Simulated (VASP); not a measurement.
# FeNi3 (Pm-3m) in VASP: further runs

The runs below take FeNi3 through single point, relaxation of cell and atoms, with PBE.

All numbers are computed with VASP 6.6.1; they aren't measurements. Logs are shortened: lines on timing, memory, paths and dates and some standing lists are left out, and cuts for length are marked.

## Step 1: The cell of the first run

The structure is cubic, space group Pm-3m (No. 221). Conventional cell: a = 3.448 Å, b = 3.448 Å, c = 3.448 Å, α = 90.00°, β = 90.00°, γ = 90.00°. Fe (site symmetry m-3m) has 12 Ni at 2.44 Å within 3.2 Å. Ni (site symmetry 4/mmm) has 8 Ni at 2.44 Å and 4 Fe at 2.44 Å within 3.2 Å.

## Step 2: Single point, PBE, collinear spin, ferrimagnetic start

Input file INCAR:

```
SYSTEM = FeNi3
PREC = Accurate
ENCUT = 520
EDIFF = 1E-6
ISMEAR = -1
SIGMA = 0.1
LREAL = .False.
LASPH = .True.
NELM = 150
ALGO = Normal
ISIF = 2
LWAVE = .False.
LCHARG = .False.
ISPIN = 2
MAGMOM = 4.5 -2 2 -2
LORBIT = 11
LMAXMIX = 4
GGA = PE
NBANDS = 31
```

Input file KPOINTS:

```
Automatic mesh
0
Gamma
  7 7 7
  0 0 0
```

Input file POSCAR:

```
FeNi3
1.0
    3.4475109735      0.0000000000      0.0000000000
    0.0000000000      3.4475116970      0.0000000000
    0.0000000000      0.0000000000      3.4475109735
Fe Ni
1 3
Direct
    0.0000000000      0.0000000000      0.0000000000
    0.0000000000      0.5000000000      0.5000000000
    0.5000000000      0.0000000000      0.5000000000
    0.5000000000      0.5000000000      0.0000000000
```

Potentials or basis: VASP PAW PBE potentials, release 64 (Fe, Ni).

On the command line:

```console
> cat potpaw_PBE.64/Fe/POTCAR potpaw_PBE.64/Ni/POTCAR > POTCAR
> mpirun -np 1 vasp_std > vasp.out
```

OUTCAR:

```text
SYSTEM = FeNi3
   PREC = Accurate
   ENCUT = 520
   EDIFF = 1E-6
   ISMEAR = -1
   LREAL = .False.
   LASPH = .True.
   NELM = 150
   ISIF = 2
   ISPIN = 2
   LORBIT = 11
   GGA = PE

 ion  position               nearest neighbor table
   1  0.000  0.000  0.000-   3 2.44   3 2.44   3 2.44   3 2.44   2 2.44   2 2.44   4 2.44   2 2.44
                             4 2.44   4 2.44   2 2.44   4 2.44
   2  0.000  0.500  0.500-   4 2.44   4 2.44   4 2.44   4 2.44   3 2.44   1 2.44   3 2.44   1 2.44
                             3 2.44   1 2.44   1 2.44   3 2.44
   3  0.500  0.000  0.500-   1 2.44   1 2.44   1 2.44   1 2.44   4 2.44   2 2.44   4 2.44   4 2.44
                             4 2.44   2 2.44   2 2.44   2 2.44
   4  0.500  0.500  0.000-   2 2.44   2 2.44   2 2.44   2 2.44   3 2.44   1 2.44   3 2.44   3 2.44
                             1 2.44   3 2.44   1 2.44   1 2.44

  LATTYP: Found a simple cubic cell.
 ALAT       =     3.4475109735

  Lattice vectors:

 A1 = (   3.4475109735,   0.0000000000,   0.0000000000)
 A2 = (   0.0000000000,   3.4475116970,   0.0000000000)
 A3 = (   0.0000000000,   0.0000000000,   3.4475109735)

Analysis of symmetry for initial positions (statically):
=====================================================================
 Subroutine PRICEL returns:
 Original cell was already a primitive cell.

 Routine SETGRP: Setting up the symmetry group for a
 simple cubic supercell.

 Subroutine GETGRP returns: Found 48 space group operations
 (whereof 48 operations were pure point group operations)
 out of a pool of 48 trial point group operations.

The static configuration has the point symmetry O_h .

Analysis of symmetry for dynamics (positions and initial velocities):
=====================================================================
 Subroutine PRICEL returns:
 Original cell was already a primitive cell.

 Routine SETGRP: Setting up the symmetry group for a
 simple cubic supercell.

 Subroutine GETGRP returns: Found 48 space group operations
 (whereof 48 operations were pure point group operations)
 out of a pool of 48 trial point group operations.

The dynamic configuration has the point symmetry O_h .

Analysis of structural, dynamic, and magnetic symmetry:
=====================================================================
 Subroutine PRICEL returns:
 Original cell was already a primitive cell.

 Routine SETGRP: Setting up the symmetry group for a
 simple cubic supercell.

 Subroutine GETGRP returns: Found 16 space group operations
 (whereof 16 operations were pure point group operations)
 out of a pool of 48 trial point group operations.

The overall configuration has the point symmetry D_4h.

[... 131 lines left out ...]
   LEPSILON=     F    determine dielectric tensor
   LRPA    =     F    only Hartree local field effects (RPA)
 spin polarized calculation
  energy-cutoff  :      520.00
  volume of cell :       40.97
 maximum number of plane-waves:      1141
 NGX is ok and might be reduce to    28
   NGX = 13   NGY = 13   NGZ = 13

 number of electron      37.9999979 magnetization       4.6012976

 Free energy of the ion-electron system (eV)
  ---------------------------------------------------
  ext. energy  EPLUGINS =         0.00000000
  ---------------------------------------------------
  free energy    TOTEN  =       -24.84572706 eV

  energy without entropy =      -24.73383208  energy(sigma->0) =      -24.78977957

 E-fermi :   9.7005     XC(G=0): -13.6352

 val. band max:        9.6905627578   @ k =   0.4286   0.2857   0.2857
 cond. band min:       9.7022910342   @ k =   0.1429   0.1429   0.0000
 fundamental gap:      0.0117282765
 Fermi energy:         9.7004873751

 spin component 1

 k-point     1 :       0.0000    0.0000    0.0000
  band No.  band energies     occupation
      1       0.0716      1.00000
      2       3.9513      1.00000
      3       3.9513      1.00000
      4       4.5628      1.00000
      5       4.7514      1.00000
      6       4.7514      1.00000
[... 805 lines left out ...]
     30      25.0578      0.00000
     31      25.4916      0.00000

 [... further k-points ...]

 spin component 2

 k-point     1 :       0.0000    0.0000    0.0000
  band No.  band energies     occupation
      1       0.1197      1.00000
      2       4.9178      1.00000
      3       4.9179      1.00000
      4       4.9275      1.00000
      5       5.6757      1.00000
      6       5.6757      1.00000
[... 805 lines left out ...]
     30      25.3850      0.00000
     31      25.6088      0.00000

 [... further k-points ...]

------------------------ aborting loop because EDIFF is reached ----------------------------------------

  FORCE on cell =-STRESS in cart. coord.  units (eV):
  Direction    XX          YY          ZZ          XY          YZ          ZX
  --------------------------------------------------------------------------------------
  -------------------------------------------------------------------------------------
  Total        5.0089070      5.0095137      5.0089070      0.0000000      0.0000000     -0.0000000
  in kB      195.8558221    195.8795472    195.8558221      0.0000000      0.0000000     -0.0000000
  external PRESSURE =     195.8637305 kB  Pullay stress =       0.0000000 kB

 VOLUME and BASIS-vectors are now :
 -----------------------------------------------------------------------------
  energy-cutoff  :      520.00
  volume of cell :       40.97
      direct lattice vectors                 reciprocal lattice vectors
     3.447510974  0.000000000  0.000000000     0.290064341  0.000000000  0.000000000
     0.000000000  3.447511697  0.000000000     0.000000000  0.290064281  0.000000000
     0.000000000  0.000000000  3.447510974     0.000000000  0.000000000  0.290064341

 POSITION                                       TOTAL-FORCE (eV/Angst)
 -----------------------------------------------------------------------------------
      0.00000      0.00000      0.00000         0.000000      0.000000      0.000000
      0.00000      1.72376      1.72376         0.000000      0.000000      0.000000
      1.72376      0.00000      1.72376         0.000000      0.000000      0.000000
      1.72376      1.72376      0.00000         0.000000      0.000000      0.000000
 -----------------------------------------------------------------------------------
    total drift:                                0.000000      0.000000      0.000000

  FREE ENERGIE OF THE ION-ELECTRON SYSTEM (eV)
  ---------------------------------------------------
  free  energy   TOTEN  =       -24.8457270551 eV

  energy  without entropy=      -24.7338320764  energy(sigma->0) =      -24.78977957

 total charge

# of ion       s       p       d       tot
------------------------------------------
    1        0.508   0.571   6.194   7.273
    2        0.542   0.588   8.367   9.496
    3        0.542   0.588   8.366   9.495
    4        0.542   0.588   8.367   9.496
--------------------------------------------------
tot          2.133   2.334  31.293  35.760

 magnetization (x)

# of ion       s       p       d       tot
------------------------------------------
    1        0.010  -0.001   2.770   2.780
    2       -0.015  -0.046   0.666   0.605
    3       -0.015  -0.046   0.666   0.605
    4       -0.015  -0.046   0.666   0.605
--------------------------------------------------
tot         -0.035  -0.138   4.769   4.595
```

stdout:

```text
POSCAR found type information on POSCAR FeNi
 POSCAR found :  2 types and       4 ions
 scaLAPACK will be used
 LDA part: xc-table for (Slater+PW92), standard interpolation
 POSCAR, INCAR and KPOINTS ok, starting setup
 FFT: planning ... GRIDC
 FFT: planning ... GRID_SOFT
 FFT: planning ... GRID
 WAVECAR not read
 entering main loop
```

Run time: 60 s. Hardware: 1 thread of Intel Xeon 6975P-C (Granite Rapids), shared host; peak memory 0.22 GiB.

What came out:

```yaml
Free_energy: -24.8457 eV
Pressure: 19.6 GPa
Net_moment: 4.60 μB per cell
Site_moments: Fe +2.78; Ni +0.60 μB
Valence_electrons_inside_the_program's_atomic_spheres: Fe 7.27; Ni 9.50, 9.49 (each value once)
```

Caveat: the cell stands under pressure.

## Step 3: Relaxation of cell and atoms, PBE, collinear spin, ferrimagnetic start, target pressure 20 GPa, at which the enthalpy is minimised

This run uses another cell than the first one, of 11.14 Å³/atom.

Input file INCAR:

```
SYSTEM = FeNi3
  ALGO = Normal
  EDIFF = 1E-6
  EDIFFG = -0.01
  ENCUT = 600
  GGA = PE
  IBRION = 2
  ISIF = 3
  ISMEAR = -1
  ISPIN = 2
  LASPH = .TRUE.
  LCHARG = .FALSE.
  LMAXMIX = 4
  LORBIT = 11
  LREAL = .FALSE.
  LWAVE = .FALSE.
  MAGMOM = 4.5 -2 2 -2
  NELM = 150
  NSW = 80
  PREC = Accurate
  PSTRESS = 200.0
  SIGMA = 0.1
```

Input file KPOINTS:

```
k-points
0
G
  7 7 7
  0 0 0
```

Input file POSCAR:

```
FeNi3
1.0
    3.5450000000      0.0000000000      0.0000000000
    0.0000000000      3.5450000000      0.0000000000
    0.0000000000      0.0000000000      3.5450000000
Fe Ni
1 3
Direct
    0.0000000000      0.0000000000      0.0000000000
    0.0000000000      0.5000000000      0.5000000000
    0.5000000000      0.0000000000      0.5000000000
    0.5000000000      0.5000000000      0.0000000000
```

Potentials or basis: VASP PAW PBE potentials, release 64 (Fe, Ni).

On the command line:

```console
> cat potpaw_PBE.64/Fe/POTCAR potpaw_PBE.64/Ni/POTCAR > POTCAR
> mpirun -np 1 vasp_std > vasp.out
```

OUTCAR:

```text
SYSTEM = FeNi3
   EDIFF = 1E-6
   EDIFFG = -0.01
   ENCUT = 600
   GGA = PE
   IBRION = 2
   ISIF = 3
   ISMEAR = -1
   ISPIN = 2
   LASPH = .TRUE.
   LORBIT = 11
   LREAL = .FALSE.
   NELM = 150
   NSW = 80
   PREC = Accurate
   PSTRESS = 200.0

 ion  position               nearest neighbor table
   1  0.000  0.000  0.000-   2 2.51   3 2.51   4 2.51   2 2.51   3 2.51   2 2.51   4 2.51   2 2.51
                             3 2.51   4 2.51   3 2.51   4 2.51
   2  0.000  0.500  0.500-   1 2.51   3 2.51   4 2.51   1 2.51   4 2.51   1 2.51   3 2.51   1 2.51
                             3 2.51   4 2.51   4 2.51   3 2.51
   3  0.500  0.000  0.500-   1 2.51   2 2.51   4 2.51   1 2.51   4 2.51   2 2.51   4 2.51   4 2.51
                             1 2.51   2 2.51   1 2.51   2 2.51
   4  0.500  0.500  0.000-   1 2.51   2 2.51   3 2.51   2 2.51   3 2.51   1 2.51   3 2.51   3 2.51
                             1 2.51   2 2.51   2 2.51   1 2.51

  LATTYP: Found a simple cubic cell.
 ALAT       =     3.5450000000

  Lattice vectors:

 A1 = (   3.5450000000,   0.0000000000,   0.0000000000)
 A2 = (   0.0000000000,   3.5450000000,   0.0000000000)
 A3 = (   0.0000000000,   0.0000000000,   3.5450000000)

Analysis of symmetry for initial positions (statically):
=====================================================================
 Subroutine PRICEL returns:
 Original cell was already a primitive cell.

[... 226 lines left out ...]

 number of electron      37.9999992 magnetization       4.2514870

 E-fermi :  11.6005     XC(G=0): -14.3980

 val. band max:       11.5783612947   @ k =   0.0000   0.2857   0.1429
 cond. band min:      11.6012880005   @ k =   0.2857   0.1429   0.1429
 fundamental gap:      0.0229267057
 Fermi energy:        11.6005228429

 spin component 1

 k-point     1 :       0.0000    0.0000    0.0000
  band No.  band energies     occupation
      1       1.0678      1.00000
      2       5.0061      1.00000
      3       5.0061      1.00000
      4       5.5482      1.00000
      5       5.9075      1.00000
      6       5.9075      1.00000
[... 1490 lines left out ...]
--------------------------------------- Ionic step        7  -------------------------------------------

 number of electron      37.9999979 magnetization       4.5965571

 Free energy of the ion-electron system (eV)
  ---------------------------------------------------
  ext. energy  EPLUGINS =         0.00000000
  ---------------------------------------------------
  free energy    TOTEN  =       -24.83632718 eV

  energy without entropy =      -24.72442142  energy(sigma->0) =      -24.78037430

 E-fermi :   9.7292     XC(G=0): -13.6471

 val. band max:        9.7190677126   @ k =   0.2857   0.0000   0.4286
 cond. band min:       9.7295185781   @ k =   0.1429   0.0000   0.1429
 fundamental gap:      0.0104508655
 Fermi energy:         9.7292489766

 spin component 1

 k-point     1 :       0.0000    0.0000    0.0000
  band No.  band energies     occupation
      1       0.0859      1.00000
      2       3.9673      1.00000
      3       3.9676      1.00000
      4       4.5780      1.00000
      5       4.7692      1.00000
      6       4.7693      1.00000
[... 1326 lines left out ...]
  energy  without entropy=      -24.7244214237  energy(sigma->0) =      -24.78037430

  enthalpy is  TOTEN    =       -19.7317589048 eV   P V=        5.1045682781

 reached required accuracy - stopping structural energy minimisation

 total charge

# of ion       s       p       d       tot
------------------------------------------
    1        0.509   0.573   6.197   7.278
    2        0.543   0.590   8.368   9.500
    3        0.543   0.590   8.368   9.500
    4        0.543   0.590   8.368   9.500
--------------------------------------------------
tot          2.136   2.341  31.300  35.778

 magnetization (x)

# of ion       s       p       d       tot
------------------------------------------
    1        0.010  -0.001   2.767   2.777
    2       -0.015  -0.046   0.665   0.604
    3       -0.015  -0.046   0.665   0.604
    4       -0.015  -0.046   0.665   0.604
--------------------------------------------------
tot         -0.036  -0.138   4.763   4.589
```

OSZICAR:

```text
N       E                     dE             d eps       ncg     rms          rms(c)
DAV:   1     0.259529715907E+03    0.25953E+03   -0.19179E+04  3912   0.245E+03
[... 90 lines left out ...]
DAV:   1    -0.248371212869E+02    0.47950E-02   -0.10171E-02  3840   0.150E+00    0.295E-01
DAV:   2    -0.248407648030E+02   -0.36435E-02   -0.19474E-02  4664   0.346E+00    0.102E+00
DAV:   3    -0.248363744548E+02    0.43903E-02   -0.11942E-02  4568   0.318E+00    0.157E-01
DAV:   4    -0.248363483114E+02    0.26143E-04   -0.72489E-04  4344   0.372E-01    0.626E-02
DAV:   5    -0.248363322926E+02    0.16019E-04   -0.45717E-05  5736   0.108E-01    0.209E-02
DAV:   6    -0.248363274216E+02    0.48711E-05   -0.90170E-06  4288   0.534E-02    0.119E-02
DAV:   7    -0.248363271829E+02    0.23869E-06   -0.53252E-06  3512   0.754E-02
   7 F= -.19731759E+02 E0= -.19675806E+02  d E =-.609076E-04  mag=     4.5965
```

Wall time 4.1 min (1 thread of Intel Xeon 6975P-C (Granite Rapids), shared host); peak memory 0.24 GiB.

What came out:

```
Free energy                                                : -24.8363 eV
Relaxed volume                                             : 10.22 Å³/atom
Relaxed cell                                               : a = 3.445 Å, b = 3.445 Å, c = 3.445 Å, α = 90.00°, β = 90.00°, γ = 90.00°
Space group after relaxing (to 0.1 Å)                      : Pm-3m (No. 221)
Energy change on relaxing (the run minimises the enthalpy) : +52.5 meV/atom
Ionic steps                                                : 7
Pressure after relaxing                                    : 20.0 GPa
Net moment                                                 : 4.60 μB per cell
Site moments                                               : Fe +2.78; Ni +0.60 μB
Valence electrons inside the program's atomic spheres      : Fe 7.28; Ni 9.50
```

Step by step:
```tsv
step	energy change (eV)	largest force (eV/Å)	pressure (GPa)	volume (Å³)
1	0.0000	0.0000	-0.01	44.55
2	1.3948	0.0000	65.43	36.17
3	0.1982	0.0000	19.33	40.99
4	0.2083	0.0000	19.80	40.91
5	0.2171	0.0000	20.30	40.84
6	0.2045	0.0000	19.65	40.94
7	0.2101	0.0000	20.00	40.89
```

Final structure:
```yaml
crystal:
  lattice:
    - [3.44519, 0.00000, 0.00000]
    - [0.00000, 3.44518, 0.00000]
    - [0.00000, 0.00000, 3.44519]
  atoms:
    - { symbol: Fe, position: [0.00000, 0.00000, 0.00000] }
    - { symbol: Ni, position: [0.00000, 0.50000, 0.50000] }
    - { symbol: Ni, position: [0.50000, 0.00000, 0.50000] }
    - { symbol: Ni, position: [0.50000, 0.50000, 0.00000] }
```

Levels at points of the mesh, in eV from the Fermi level:
Spin up:
```tsv
k point	band 19	band 20	band 21	band 22	band 23	band 24
(0.00, 0.00, 0.00)	-0.57	-0.57	-0.57	2.34	2.34	2.34
```
Spin down:
| k point | band 15 | band 16 | band 17 | band 18 | band 19 | band 20 |
| --- | --- | --- | --- | --- | --- | --- |
| (0.00, 0.00, 0.00) | 0.29 | 0.29 | 1.07 | 1.07 | 1.37 | 1.37 |

Caveat: the cell is relaxed towards a set pressure, so the run minimises the enthalpy, not the energy; the highest band is partly filled, so the run has too few bands.
